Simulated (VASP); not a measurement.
Something may be wrong with this VASP 6.6.1 calculation of SbPb.

INCAR

```
ALGO     = Normal         # electronic algorithm
EDIFF    = 1E-16          # SCF threshold, eV
ENCUT    = 520            # plane-wave cutoff, eV
ISIF     = 2              # what is computed and relaxed
ISMEAR   = -5             # smearing method
LASPH    = True           # aspherical terms in the spheres
LCHARG   = False          # write CHGCAR
LMIXTAU  = True         
LORBIT   = 11             # projections on sites
LREAL    = False          # projectors in reciprocal space
LWAVE    = False          # write WAVECAR
METAGGA  = TPSS           # meta-GGA
NBANDS   = 16             # bands
NEDOS    = 2001           # points of the DOS
NELM     = 74             # most SCF steps
PREC     = Accurate       # precision mode
SIGMA    = 0.01           # smearing width, eV
```

Contents of KPOINTS:

```
k-points
0
Gamma
  8 8 5
```

The input POSCAR:

```
SbPb
1.0
    2.0758210000     -2.6803290000      0.0000000000
    2.0758210000      2.6803290000      0.0000000000
    0.0000000000      0.0000000000      5.4534750000
Pb Sb
1 1
Direct
    0.0000000000      0.0000000000      0.0000000000
    0.5000000000      0.5000000000      0.5000000000
```

Potentials or basis: VASP PAW PBE potentials, release 64 (Pb_d, Sb).

Launch:

```console
$ cat potpaw_PBE.64/Pb_d/POTCAR potpaw_PBE.64/Sb/POTCAR > POTCAR
$ mpirun -np 1 vasp_std > vasp.out
```

OUTCAR:

```text
EDIFF = 1E-16
   ENCUT = 520
   ISIF = 2
   ISMEAR = -5
   LASPH = True
   LORBIT = 11
   LREAL = False
   METAGGA = TPSS
   NELM = 74
   PREC = Accurate

 ion  position               nearest neighbor table
   1  0.000  0.000  0.000-   2 3.43   2 3.43   2 3.43   2 3.43   2 3.82   2 3.82   2 3.82   2 3.82

   2  0.500  0.500  0.500-   1 3.43   1 3.43   1 3.43   1 3.43   1 3.82   1 3.82   1 3.82   1 3.82

  LATTYP: Found a base centered orthorhombic cell.
 ALAT       =     4.1516420000
[... 193 lines left out ...]
  Total       -0.6355067     -0.7047170     -0.7180728      0.0000000      0.0000000      0.0000000
  in kB      -16.7783563    -18.6056150    -18.9582282      0.0000000      0.0000000      0.0000000
  external PRESSURE =     -18.1140665 kB  Pullay stress =       0.0000000 kB

 VOLUME and BASIS-vectors are now :
 -----------------------------------------------------------------------------
  energy-cutoff  :      520.00
  volume of cell :       60.68
      direct lattice vectors                 reciprocal lattice vectors
     2.075821000 -2.680329000  0.000000000     0.240868553 -0.186544264  0.000000000
     2.075821000  2.680329000  0.000000000     0.240868553  0.186544264  0.000000000
     0.000000000  0.000000000  5.453475000     0.000000000  0.000000000  0.183369320

 POSITION                                       TOTAL-FORCE (eV/Angst)
 -----------------------------------------------------------------------------------
      0.00000      0.00000      0.00000         0.000000     -0.000000      0.000000
      2.07582      0.00000      2.72674        -0.000000      0.000000      0.000000
 -----------------------------------------------------------------------------------
    total drift:                               -0.000000      0.000000     -0.000000

  FREE ENERGIE OF THE ION-ELECTRON SYSTEM (eV)
  ---------------------------------------------------
  free  energy   TOTEN  =       -15.0009873241 eV

  energy  without entropy=      -15.0009873241  energy(sigma->0) =      -15.00098732

 total charge

# of ion       s       p       d       tot
------------------------------------------
    1        1.398   0.655   9.801  11.854
    2        1.226   1.080   0.022   2.328
--------------------------------------------------
tot          2.624   1.736   9.823  14.182
```

On the terminal:

```text
POSCAR found type information on POSCAR PbSb
 POSCAR found :  2 types and       2 ions
[... 51 lines left out ...]

 deleting file STOPCAR
```

Question: What happened, and what is wrong with the input?

Answer: The run was cut off at its time limit. The input holds a flaw that was put in on purpose: threshold below the noise (EDIFF = 1e-16).

Timing: the VASP run behind this (2 atoms in its input) was stopped at its time limit after 5.3 min of wall time on one MPI rank of Intel Xeon Platinum 8488C (Sapphire Rapids). The host was shared with other jobs.
